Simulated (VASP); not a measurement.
## MnSb: electronic free energy of the static lattice less the lowest against volume, fitted and tested on a withheld row

The database entry behind the starting cell differs from later determinations by our own check (a about 0.5 % long), so it need not match the best structure at ambient conditions.

System: MnSb, 2 Mn and 2 Sb in the cell, space group P6_3/mmc. From the study “A VASP study of MnSb (PBE + U): structure first, properties next”.

Method: PBE, DFT+U (Mn d 4 eV), spin-polarised from a ferromagnetic start; plane waves and PAW (Mn_pv, Sb) (VASP 6.6.1). Settings shared by all rows: PAW datasets (Mn_pv, Sb), PAW release PBE 64, 6×6×4 k-mesh, ENCUT 400 eV, ISMEAR 0, SIGMA 0.05 eV, starting moments 4.328 4.328 -0.205 -0.205 μB. The run is spin-polarised, with a total moment of 8.16 μB a cell. Spin-orbit coupling is left out, and with elements this heavy it would split and shift bands near the Fermi level. The k-sampling is coarse for a metal, so the Fermi level, moments, pressures and the shape of the cell carry errors. Only a few collinear orders were tried, on the cell as listed. No search among competing phases was made, and a listed structure need not be the one stable at ambient conditions. All values are for a static lattice at zero temperature.

Each row is one run; the cell is scaled evenly and the fractional positions agree within 0.0002.

The table, with one value held back:

```csv
volume (Å³/atom),electronic free energy of the static lattice less the lowest (meV/atom)
22.595,20.32
23.075,9.81
23.556,?
24.037,0.00
24.518,0.39
24.998,3.61
25.479,9.57
```

**Question.** Choose a law, fit it, and give the withheld electronic free energy of the static lattice less the lowest (volume = 23.556 Å³/atom).

**Law.** Energy against volume follows the Birch–Murnaghan form, which is a polynomial in the Eulerian strain: third order, a cubic in t = (V/24.037)^(−2/3) − 1. In symbols, E = c0 + c1 t + c2 t² + c3 t³, with electronic free energy of the static lattice less the lowest in meV/atom.

**Fit.** Least squares on 6 rows gives c0 = 0.082164, c1 = 100.247, c2 = 9116.17 and c3 = -1679.59.

```csv
volume (Å³/atom),t,computed,fit,computed − fit
22.595,0.042106,20.32,20.340,-0.020
23.075,0.027604,9.81,9.760,0.050
24.037,0,0.00,0.082,-0.082
24.518,-0.013122,0.39,0.340,0.050
24.998,-0.025796,3.61,3.591,0.019
25.479,-0.038096,9.57,9.586,-0.016
```

The slope vanishes at t = -0.00549, so the minimum lies at V = 24.037 × (1 + t)^(−3/2) = 24.24 Å³/atom. There B = V d²E/dV² = (4/9)(1 + t)² (d²E/dt²) / V = 53.1 GPa.

Shape and fractional positions are held, so this modulus can lie above that of a cell free to relax.

**Prediction.** At volume = 23.556 Å³/atom, t = 0.013567, so the law predicts 3.116 meV/atom. The computed value is 3.14 meV/atom, 0.024 above the prediction. The row lies between fitted rows, so this is an interpolation. The miss is smaller than the rms residual of the fit, 0.046.

Measured cost of this study's runs, whether or not they are used above (VASP, SCF, PBE+U, spin-polarised, MnSb, 4 atoms, k-mesh 6×6×4, cutoff 400 eV): 7 runs, 14 to 19 s each, on 8 MPI ranks of Intel Xeon 6975P-C (Granite Rapids), shared host.

[Lines on the potential files, build, host, timing and source positions are cut from VASP's logs without a mark.]

[Logs are printed without paths, hosts, clocks, repeated set-up lines and the standing remarks that a program may print on its own settings, such as how far it seeks lower states.]

[Hosts, paths, dates, database ids (printed as entryN), source tags and the programs' standing remarks are cut or masked in the printed files.]

[A measured line is paired with the nearest computed mode of its activity, which favours agreement.]

[In band tables of VASP the shares of atoms and orbitals are scaled to a sum of 1 inside the atoms' spheres.]
